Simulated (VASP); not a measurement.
# A VASP study of C (Graphite) (PBE + D3(BJ)): structure first, properties next, part 3 of 7

What structure and properties does PBE + D3(BJ) give C (Graphite), and how near are they to the measured ones? Left out of this account: 1 further run (dielectric: a response that the mesh can't converge at so small a gap). The start is a cell from a database of measured crystal structures.

VASP 6.6.1, plane waves and PAW; the level of theory is named at each step.

So far. Step 4 (Density, ELF and potential (PBE + D3(BJ))): In this run the pressure is 0.03 GPa, small enough to go on. Step 5 (Bands along the symmetry lines (PBE + D3(BJ))): There is no gap at this level; the bands overlap by 0.03 eV. The relaxed cell has a = 2.466, c = 6.716 Å (conventional setting).

### 6. Density of states (PBE + D3(BJ))

Level of this step: PBE with D3(BJ); plane waves and PAW (C) (VASP).

A density of states needs more k-points than a total energy; ISMEAR = -5 takes tetrahedra, and LORBIT projects the states on the PAW spheres. The mesh is finer than in the run before.

INCAR

```
SYSTEM = C
PREC = Accurate
ENCUT = 520
EDIFF = 1E-06
NELM = 100
ISMEAR = -5
SIGMA = 0.05
LREAL = .FALSE.
ALGO = Normal
GGA = PE
IVDW = 12
NBANDS = 22
LORBIT = 11
LWAVE = .FALSE.
LCHARG = .FALSE.
KPAR = 4
NEDOS = 2001
```

POSCAR

```
C
1.0
    2.4664392422      0.0000000000      0.0000000000
   -1.2332196211      2.1359990406      0.0000000000
    0.0000000000      0.0000000000      6.7160976991
C
4
Direct
    0.0000000000      0.0000000000      0.2500000000
    0.0000000000      0.0000000000      0.7500000000
    0.3333333333      0.6666666667      0.2500000000
    0.6666666667      0.3333333333      0.7500000000
```

KPOINTS

```
Automatic mesh
0
Gamma
15 15 5
0 0 0
```

Potentials, in the order of the species: C (PBE family, release 64).

Started as:

```
$ mpirun -np 4 vasp_std
```

Output:

```text
[... set-up lines as in an earlier step ...]
 entering main loop
       N       E                     dE             d eps       ncg     rms          rms(c)
DAV:   1     0.284017137852E+02    0.28402E+02   -0.73579E+03  3572   0.668E+02
DAV:   2    -0.370642098252E+02   -0.65466E+02   -0.60976E+02  4676   0.160E+02
DAV:   3    -0.391825418363E+02   -0.21183E+01   -0.20999E+01  4596   0.239E+01
DAV:   4    -0.391934324675E+02   -0.10891E-01   -0.10881E-01  4082   0.213E+00
DAV:   5    -0.391934964394E+02   -0.63972E-04   -0.63882E-04  4592   0.154E-01    0.891E+00
DAV:   6    -0.373967524294E+02    0.17967E+01   -0.82578E-01  4182   0.504E+00    0.519E+00
DAV:   7    -0.368303779367E+02    0.56637E+00   -0.11468E+00  4304   0.585E+00    0.151E+00
DAV:   8    -0.368393585504E+02   -0.89806E-02   -0.61998E-02  3974   0.125E+00    0.507E-01
DAV:   9    -0.368368493602E+02    0.25092E-02   -0.22409E-03  4308   0.291E-01    0.110E-01
DAV:  10    -0.368369752940E+02   -0.12593E-03   -0.46740E-04  4314   0.114E-01    0.670E-02
DAV:  11    -0.368369958378E+02   -0.20544E-04   -0.28391E-05  4148   0.305E-02    0.145E-02
DAV:  12    -0.368369956108E+02    0.22695E-06   -0.82603E-07  4256   0.531E-03
   1 F= -.37461569E+02 E0= -.37461569E+02  d E =0.000000E+00
 -----------------------------------------------------------------------------
|                                                                             |
|           W    W    AA    RRRRR   N    N  II  N    N   GGGG   !!!           |
|           W    W   A  A   R    R  NN   N  II  NN   N  G    G  !!!           |
|           W    W  A    A  R    R  N N  N  II  N N  N  G       !!!           |
|           W WW W  AAAAAA  RRRRR   N  N N  II  N  N N  G  GGG   !            |
|           WW  WW  A    A  R   R   N   NN  II  N   NN  G    G                |
|           W    W  A    A  R    R  N    N  II  N    N   GGGG   !!!           |
|                                                                             |
|     Tetrahedron method does not include variations of the Fermi             |
|     occupations, so forces and stress will be inaccurate. We suggest        |
|     using a different smearing scheme ISMEAR = 1 or 2 for metals in         |
|     relaxations.                                                            |
|                                                                             |
 -----------------------------------------------------------------------------
```

The job ended after 7.6 s (4 MPI ranks of AMD EPYC 9R45, shared host; peak memory 0.62 GiB; 28 s of CPU time).

Parts of OUTCAR (step 6):

```text
   k-points           NKPTS =     81   k-points in BZ     NKDIM =     81   number of bands    NBANDS=     22

   NELECT =      16.0000    total number of electrons

 E-fermi :   4.6457

 k-point     1 :       0.0000    0.0000    0.0000
  band No.  band energies     occupation
    ...
      4      -1.8876      2.00000
      5       1.6499      2.00000
      6       1.6499      2.00000
      7       1.6682      2.00000
      8       1.6682      2.00000
      9       8.9441      0.00000
     10      12.9766      0.00000
     11      12.9766      0.00000
     12      13.0281      0.00000
     13      13.0281      0.00000
    ...

 Edisp (eV)   -0.62457

  Total       0.01675     0.01675    -0.00471     0.00000     0.00000     0.00000
  in kB       0.75866     0.75866    -0.21313     0.00000     0.00000     0.00000
  external pressure =        0.43 kB  Pullay stress =        0.00 kB

 POSITION                                       TOTAL-FORCE (eV/Angst)
 -----------------------------------------------------------------------------------
      0.00000      0.00000      1.67902         0.000000     -0.000000     -0.000000
      0.00000      0.00000      5.03707        -0.000000      0.000000     -0.000000
     -0.00000      1.42400      1.67902        -0.000000      0.000000      0.000000
      1.23322      0.71200      5.03707         0.000000      0.000000     -0.000000
 -----------------------------------------------------------------------------------
    total drift:                                0.000000     -0.000000      0.000000

  FREE ENERGIE OF THE ION-ELECTRON SYSTEM (eV)
  ---------------------------------------------------
  free  energy   TOTEN  =       -37.4615687362 eV

  energy  without entropy=      -37.4615687362  energy(sigma->0) =      -37.46156874

[... 8 parts as in an earlier step ...]

[... 8 further parts left out ...]
```

With tetrahedra the forces and stress of a metal are not exact derivatives of the energy.

Numbers from this step:

| Quantity | Value |
| --- | --- |
| irreducible k-points | 81 |
| free energy (TOTEN) | -37.46 eV |
| Fermi energy | 4.646 eV |
| pressure | 0.04347 GPa |
| DOS at the Fermi level | 0.001827 states/eV/cell |

The density of states has structure finer than the step of the table below, so its rows give means over 0.5 eV, whole bins alone (the curve runs from -12.0 to 7.90 eV). Peaks (eV: height): total -6.38: 2.54, -5.33: 1.74, 1.62: 1.19; C p -6.38: 1.69, -5.33: 1.08, 1.62: 0.571; C s 7.75: 0.394.

States under -12.0 eV and over 7.9 eV are left out. Table of density of states by energy, zero at the Fermi level; means over each step; values in states/eV/cell:

| energy (eV) | total | C p | C s |
| --- | --- | --- | --- |
| -11.5 | 0.669 | 0.246 | 0.236 |
| -11.0 | 0.576 | 0.223 | 0.195 |
| -10.5 | 0.577 | 0.244 | 0.176 |
| -10.0 | 0.734 | 0.366 | 0.157 |
| -9.5 | 0.755 | 0.393 | 0.151 |
| -9.0 | 0.772 | 0.425 | 0.134 |
| -8.5 | 0.852 | 0.488 | 0.126 |
| -8.0 | 1.06 | 0.606 | 0.115 |
| -7.5 | 1.27 | 0.740 | 0.105 |
| -7.0 | 1.45 | 0.895 | 0.0944 |
| -6.5 | 2.10 | 1.39 | 0.0688 |
| -6.0 | 1.61 | 1.04 | 0.0431 |
| -5.5 | 1.31 | 0.797 | 0.0401 |
| -5.0 | 1.38 | 0.870 | 0.0270 |
| -4.5 | 1.25 | 0.778 | 0.0193 |
| -4.0 | 1.16 | 0.717 | 0.0112 |
| -3.5 | 1.15 | 0.708 | 0.00599 |
| -3.0 | 0.938 | 0.509 | 0.00111 |
| -2.5 | 0.885 | 0.441 | 5.8e-4 |
| -2.0 | 0.740 | 0.378 | 2.5e-4 |
| -1.5 | 0.435 | 0.222 | 1.5e-4 |
| -1.0 | 0.239 | 0.124 | 0 |
| -0.5 | 0.105 | 0.0546 | 0 |
| 0.0 | 0.0202 | 0.0105 | 0 |
| 0.5 | 0.0826 | 0.0430 | 0 |
| 1.0 | 0.261 | 0.136 | 0 |
| 1.5 | 0.752 | 0.372 | 2.5e-4 |
| 2.0 | 0.878 | 0.437 | 3.8e-4 |
| 2.5 | 0.681 | 0.347 | 2.1e-4 |
| 3.0 | 0.551 | 0.287 | 2.0e-4 |
| 3.5 | 0.480 | 0.254 | 2.0e-4 |
| 4.0 | 0.438 | 0.236 | 2.0e-4 |
| 4.5 | 0.442 | 0.222 | 0.00328 |
| 5.0 | 0.487 | 0.210 | 0.00860 |
| 5.5 | 0.523 | 0.208 | 0.0109 |
| 6.0 | 0.651 | 0.228 | 0.0161 |
| 6.5 | 0.482 | 0.179 | 0.0107 |
| 7.0 | 0.474 | 0.174 | 0.0140 |
| 7.5 | 1.16 | 0.269 | 0.221 |

The finer mesh and the other smearing move the Fermi level by +0.27 eV from the 10×10×4 run, one measure of the sampling error in the zero of the bands above. Of the states within 0.3 eV of the Fermi level, the largest shares in the PAW spheres are C p 52 %. The rest lies in smaller channels or between the spheres.

### 7. Zone-centre phonons (PBE + D3(BJ))

Zone-centre modes test whether the atoms sit at a minimum within this cell. IBRION = 6 takes the force constants from differences of forces between displaced cells, so the forces must be tight.

INCAR

```
SYSTEM = C
PREC = Accurate
ENCUT = 520
EDIFF = 1E-08
NELM = 100
ISMEAR = 0
SIGMA = 0.05
LREAL = .FALSE.
ALGO = Normal
GGA = PE
IVDW = 12
NBANDS = 14
LORBIT = 11
LWAVE = .FALSE.
LCHARG = .FALSE.
KPAR = 4
IBRION = 6
NFREE = 2
POTIM = 0.015
ISIF = 2
NSW = 1
```

POSCAR is that of step 6.

KPOINTS

```
Automatic mesh
0
Gamma
20 20 7
0 0 0
```

Started as:

```
$ mpirun -np 4 vasp_std
```

Output:

```text
[... set-up lines as in an earlier step ...]
 entering main loop
       N       E                     dE             d eps       ncg     rms          rms(c)
DAV:   1     0.411452707660E+02    0.41145E+02   -0.80853E+03  4928   0.105E+03
DAV:   2    -0.359246666398E+02   -0.77070E+02   -0.70214E+02  6792   0.210E+02
DAV:   3    -0.391626400115E+02   -0.32380E+01   -0.32158E+01  6500   0.414E+01
DAV:   4    -0.391969943129E+02   -0.34354E-01   -0.34342E-01  6106   0.499E+00
DAV:   5    -0.391976894796E+02   -0.69517E-03   -0.69470E-03  6608   0.675E-01    0.891E+00
DAV:   6    -0.374025558618E+02    0.17951E+01   -0.14497E+00  5846   0.792E+00    0.520E+00
DAV:   7    -0.368330405719E+02    0.56952E+00   -0.16928E+00  5804   0.874E+00    0.147E+00
DAV:   8    -0.368414789338E+02   -0.84384E-02   -0.71455E-02  5846   0.171E+00    0.294E-01
DAV:   9    -0.368406918088E+02    0.78712E-03   -0.19504E-03  6476   0.325E-01    0.870E-02
DAV:  10    -0.368408858020E+02   -0.19399E-03   -0.41279E-04  5756   0.147E-01    0.540E-02
DAV:  11    -0.368408869401E+02   -0.11381E-05   -0.18929E-05  6404   0.331E-02    0.343E-03
DAV:  12    -0.368408874011E+02   -0.46095E-06   -0.94146E-07  5996   0.733E-03    0.308E-03
DAV:  13    -0.368408873583E+02    0.42755E-07   -0.21567E-07  6314   0.376E-03    0.217E-04
DAV:  14    -0.368408873047E+02    0.53633E-07   -0.94745E-09  5642   0.758E-04    0.427E-04
DAV:  15    -0.368408873219E+02   -0.17239E-07   -0.77995E-10  4186   0.222E-04    0.351E-05
DAV:  16    -0.368408873238E+02   -0.19011E-08   -0.97984E-11  3826   0.870E-05
   1 F= -.37465460E+02 E0= -.37465460E+02  d E =-.553159E-14
 Found     4 degrees of freedom:
 Finite differences POTIM= 0.01500 DOF=   4
 bond charge predicted
       N       E                     dE             d eps       ncg     rms          rms(c)
DAV:   1    -0.368349441908E+02    0.59431E-02   -0.50756E-01 25702   0.589E+00    0.167E-01
DAV:   2    -0.368349591474E+02   -0.14957E-04   -0.48544E-03 28096   0.528E-01    0.993E-02
DAV:   3    -0.368347726419E+02    0.18651E-03   -0.39632E-04 28600   0.167E-01    0.195E-02
DAV:   4    -0.368347754323E+02   -0.27905E-05   -0.39260E-05 28018   0.464E-02    0.874E-03
DAV:   5    -0.368347750462E+02    0.38616E-06   -0.12010E-06 28378   0.940E-03    0.118E-03
DAV:   6    -0.368347750543E+02   -0.81361E-08   -0.81015E-08 29434   0.205E-03
   2 F= -.37459353E+02 E0= -.37459353E+02  d E =-.424971E-11
[...]
3 F= -.37459353E+02 E0= -.37459353E+02  d E =-.425054E-11
[...]
4 F= -.37463575E+02 E0= -.37463575E+02  d E =-.477974E-14
[...]
5 F= -.37463575E+02 E0= -.37463575E+02  d E =-.477907E-14
[...]
6 F= -.37459360E+02 E0= -.37459360E+02  d E =-.970977E-12
[...]
7 F= -.37459360E+02 E0= -.37459360E+02  d E =-.965811E-12
[...]
8 F= -.37463564E+02 E0= -.37463564E+02  d E =-.449254E-14
 Finite differences progress:
  Degree of freedom:   4/  4
  Displacement:        1/  2
  Total:               7/  8
 bond charge predicted
       N       E                     dE             d eps       ncg     rms          rms(c)
DAV:   1    -0.368395390231E+02   -0.55249E-03   -0.15910E+00  7796   0.978E+00    0.264E-01
DAV:   2    -0.368392050439E+02    0.33398E-03   -0.97108E-03  9074   0.854E-01    0.153E-01
DAV:   3    -0.368389750052E+02    0.23004E-03   -0.79288E-04  9758   0.271E-01    0.351E-02
DAV:   4    -0.368389849986E+02   -0.99934E-05   -0.16307E-04  8918   0.975E-02    0.134E-02
DAV:   5    -0.368389863751E+02   -0.13765E-05   -0.31669E-06 10202   0.153E-02    0.284E-03
DAV:   6    -0.368389864910E+02   -0.11586E-06   -0.25732E-07  8742   0.447E-03    0.895E-04
DAV:   7    -0.368389865117E+02   -0.20668E-07   -0.39961E-08  9824   0.171E-03    0.198E-04
DAV:   8    -0.368389865150E+02   -0.33874E-08   -0.61901E-09  6898   0.624E-04
   9 F= -.37463564E+02 E0= -.37463564E+02  d E =-.449287E-14
 Finite differences progress:
  Degree of freedom:   4/  4
  Displacement:        2/  2
  Total:               8/  8
```

The job ended after 2.4 min (4 MPI ranks; peak memory 2.3 GiB; 9.6 min of CPU time).

OUTCAR, selected parts (step 7):

```text
   k-points           NKPTS =    176   k-points in BZ     NKDIM =    176   number of bands    NBANDS=     14

   NELECT =      16.0000    total number of electrons

 Edisp (eV)   -0.62458

 E-fermi :   4.6256

 k-point     1 :       0.0000    0.0000    0.0000
  band No.  band energies     occupation
    ...
      4      -1.8872      2.00000
      5       1.6507      2.00000
      6       1.6507      2.00000
      7       1.6692      2.00000
      8       1.6692      2.00000
      9       8.9427      0.00000
     10      12.9765      0.00000
     11      12.9765      0.00000
     12      13.0281      0.00000
     13      13.0281      0.00000
    ...

 Edisp (eV)   -0.62458

  Total       0.00890     0.00890     0.00790     0.00000     0.00000     0.00000
  in kB       0.40292     0.40292     0.35793     0.00000     0.00000     0.00000
  external pressure =        0.39 kB  Pullay stress =        0.00 kB

 POSITION                                       TOTAL-FORCE (eV/Angst)
 -----------------------------------------------------------------------------------
      0.00000      0.00000      1.67902        -0.000000      0.000000     -0.246797
      0.00000      0.00000      5.03707         0.000000     -0.000000     -0.003834
     -0.00000      1.42400      1.66402         0.000000     -0.000000      0.252838
      1.23322      0.71200      5.03707         0.000000      0.000000     -0.002207
 -----------------------------------------------------------------------------------
    total drift:                                0.000000      0.000000     -0.000179

  FREE ENERGIE OF THE ION-ELECTRON SYSTEM (eV)
  ---------------------------------------------------
  free  energy   TOTEN  =       -37.4635644410 eV

  energy  without entropy=      -37.4635644410  energy(sigma->0) =      -37.46356444

 Eigenvectors and eigenvalues of the dynamical matrix
 ----------------------------------------------------

   1 f  =   47.096252 THz   295.914481 2PiTHz 1570.961883 cm-1   194.774362 meV
             X         Y         Z           dx          dy          dz
      0.000000  0.000000  1.679024    -0.499994    0.000001    0.000000
      0.000000  0.000000  5.037073    -0.499994    0.000001   -0.000000
     -0.000000  1.423999  1.679024     0.500006   -0.000001    0.000000
      1.233220  0.712000  5.037073     0.500006   -0.000001    0.000000

   2 f  =   47.096252 THz   295.914481 2PiTHz 1570.961883 cm-1   194.774362 meV
             X         Y         Z           dx          dy          dz
      0.000000  0.000000  1.679024     0.000001    0.499994   -0.000000
      0.000000  0.000000  5.037073     0.000001    0.499994    0.000000
     -0.000000  1.423999  1.679024    -0.000001   -0.500006   -0.000000
      1.233220  0.712000  5.037073    -0.000001   -0.500006    0.000000

   3 f  =   46.872409 THz   294.508031 2PiTHz 1563.495265 cm-1   193.848620 meV
             X         Y         Z           dx          dy          dz
      0.000000  0.000000  1.679024     0.500281   -0.000002    0.000000
      0.000000  0.000000  5.037073    -0.500281    0.000002   -0.000000
     -0.000000  1.423999  1.679024    -0.499719    0.000002    0.000000
      1.233220  0.712000  5.037073     0.499719   -0.000002    0.000000

   4 f  =   46.872409 THz   294.508031 2PiTHz 1563.495265 cm-1   193.848620 meV
             X         Y         Z           dx          dy          dz
      0.000000  0.000000  1.679024    -0.000002   -0.500281   -0.000000
      0.000000  0.000000  5.037073     0.000002    0.500281    0.000000
     -0.000000  1.423999  1.679024     0.000002    0.499719   -0.000000
      1.233220  0.712000  5.037073    -0.000002   -0.499719    0.000000

   5 f  =   26.076383 THz   163.842748 2PiTHz  869.814520 cm-1   107.843207 meV
             X         Y         Z           dx          dy          dz
      0.000000  0.000000  1.679024     0.000000   -0.000000   -0.499999
      0.000000  0.000000  5.037073    -0.000000    0.000000   -0.499999
     -0.000000  1.423999  1.679024    -0.000000    0.000000    0.500001
      1.233220  0.712000  5.037073     0.000000    0.000000    0.500001

   6 f  =   25.952623 THz   163.065137 2PiTHz  865.686310 cm-1   107.331375 meV
             X         Y         Z           dx          dy          dz
      0.000000  0.000000  1.679024     0.000000    0.000000   -0.498454
      0.000000  0.000000  5.037073    -0.000000   -0.000000    0.498454
     -0.000000  1.423999  1.679024    -0.000000   -0.000000    0.501542
      1.233220  0.712000  5.037073     0.000000   -0.000000   -0.501542

   7 f  =    3.784122 THz    23.776338 2PiTHz  126.224715 cm-1    15.649863 meV
             X         Y         Z           dx          dy          dz
      0.000000  0.000000  1.679024     0.000000    0.000000   -0.501542
      0.000000  0.000000  5.037073    -0.000000   -0.000000    0.501542
     -0.000000  1.423999  1.679024     0.000000    0.000000   -0.498454
      1.233220  0.712000  5.037073    -0.000000   -0.000000    0.498454

   8 f  =    1.131326 THz     7.108330 2PiTHz   37.736969 cm-1     4.678786 meV
             X         Y         Z           dx          dy          dz
      0.000000  0.000000  1.679024    -0.499717    0.001165    0.000000
      0.000000  0.000000  5.037073     0.499717   -0.001165    0.000000
     -0.000000  1.423999  1.679024    -0.500280    0.001167    0.000000
      1.233220  0.712000  5.037073     0.500280   -0.001167    0.000000

   9 f  =    1.131326 THz     7.108330 2PiTHz   37.736969 cm-1     4.678786 meV
             X         Y         Z           dx          dy          dz
      0.000000  0.000000  1.679024    -0.001165   -0.499717   -0.000000
      0.000000  0.000000  5.037073     0.001165    0.499717   -0.000000
     -0.000000  1.423999  1.679024    -0.001167   -0.500280   -0.000000
      1.233220  0.712000  5.037073     0.001167    0.500280   -0.000000

  10 f/i=    0.000044 THz     0.000276 2PiTHz    0.001466 cm-1     0.000182 meV
             X         Y         Z           dx          dy          dz
      0.000000  0.000000  1.679024     0.000000   -0.000000    0.500001
      0.000000  0.000000  5.037073     0.000000   -0.000000    0.500001
     -0.000000  1.423999  1.679024     0.000000   -0.000000    0.499999
      1.233220  0.712000  5.037073     0.000000   -0.000000    0.499999

  11 f/i=    0.000595 THz     0.003736 2PiTHz    0.019832 cm-1     0.002459 meV
             X         Y         Z           dx          dy          dz
      0.000000  0.000000  1.679024    -0.166661   -0.471413   -0.000000
      0.000000  0.000000  5.037073    -0.166661   -0.471413   -0.000000
     -0.000000  1.423999  1.679024    -0.166657   -0.471401   -0.000000
      1.233220  0.712000  5.037073    -0.166657   -0.471401   -0.000000

  12 f/i=    0.000595 THz     0.003736 2PiTHz    0.019832 cm-1     0.002459 meV
             X         Y         Z           dx          dy          dz
      0.000000  0.000000  1.679024     0.471413   -0.166661   -0.000000
      0.000000  0.000000  5.037073     0.471413   -0.166661   -0.000000
     -0.000000  1.423999  1.679024     0.471401   -0.166657   -0.000000
      1.233220  0.712000  5.037073     0.471401   -0.166657   -0.000000

 ELASTIC MODULI CONTR FROM IONIC RELAXATION (kBar)
 Direction    XX          YY          ZZ          XY          YZ          ZX
 --------------------------------------------------------------------------------
 XX        -236.9525    236.9525     -0.0000      0.0000     -0.0000      0.0000
 YY         236.9525   -236.9525      0.0000     -0.0000      0.0000      0.0000
 ZZ          -0.0000      0.0000     -0.0000      0.0000      0.0000      0.0000
 XY           0.0000     -0.0000      0.0000   -236.9525      0.0000      0.0000
 YZ          -0.0000      0.0000      0.0000      0.0000     -0.0000      0.0000
 ZX           0.0000      0.0000      0.0000      0.0000      0.0000      0.0000
 --------------------------------------------------------------------------------

[... 8 parts as in an earlier step ...]

[... 8 further parts left out ...]
```

The last energy, forces, stress and levels in OUTCAR belong to the last displaced cell, not to the cell of POSCAR.

Numbers from this step:

```
bands                     : 14
irreducible k-points      : 176
pressure of the cell      : 0.04501 GPa
largest force of the cell : 0 eV/Å
```

Transverse limit, no LO-TO splitting. Modes at Γ:

| mode | frequency (cm⁻¹) | symmetry |
| --- | --- | --- |
| 1 | 0.0 | acoustic |
| 2 | 0.0 | acoustic |
| 3 | 0.0 | acoustic |
| 4 | 37.7 | E2g |
| 5 | 37.7 | E2g |
| 6 | 126.2 | Bg |
| 7 | 865.7 | Bg |
| 8 | 869.8 | A2u |
| 9 | 1563.5 | E2g |
| 10 | 1563.5 | E2g |
| 11 | 1571.0 | E1u |
| 12 | 1571.0 | E1u |

Displacements in mode 4 (37.7 cm⁻¹), the largest set to 1:
```
C1   0.00 -1.00  0.00
C2   0.00  1.00  0.00
C3   0.00 -1.00  0.00
C4   0.00  1.00  0.00
```

Displacements in mode 7 (865.7 cm⁻¹), the largest set to 1:
```
C1   0.00  0.00 -0.99
C2   0.00  0.00  0.99
C3   0.00  0.00  1.00
C4   0.00  0.00 -1.00
```

The three acoustic modes come out at zero, and all others are real. By the characters of their eigenvectors the optical modes sort into (cm⁻¹) Raman active: E2g 38, E2g 1564; infrared active: A2u 870, E1u 1571; silent: Bg 126, Bg 866. B labels carry no number here, since it depends on the setting of the axes. With a centre of inversion no mode is active in both.

(Continued in part 4 of 7.)

[Lines on the potential files, build, host, timing and source positions are cut from VASP's logs without a mark.]

[Logs are printed without paths, hosts, clocks, repeated set-up lines and the standing remarks that a program may print on its own settings, such as how far it seeks lower states.]

[Hosts, paths, dates, database ids (printed as entryN), source tags and the programs' standing remarks are cut or masked in the printed files.]

[A measured line is paired with the nearest computed mode of its activity, which favours agreement.]

[In band tables of VASP the shares of atoms and orbitals are scaled to a sum of 1 inside the atoms' spheres.]
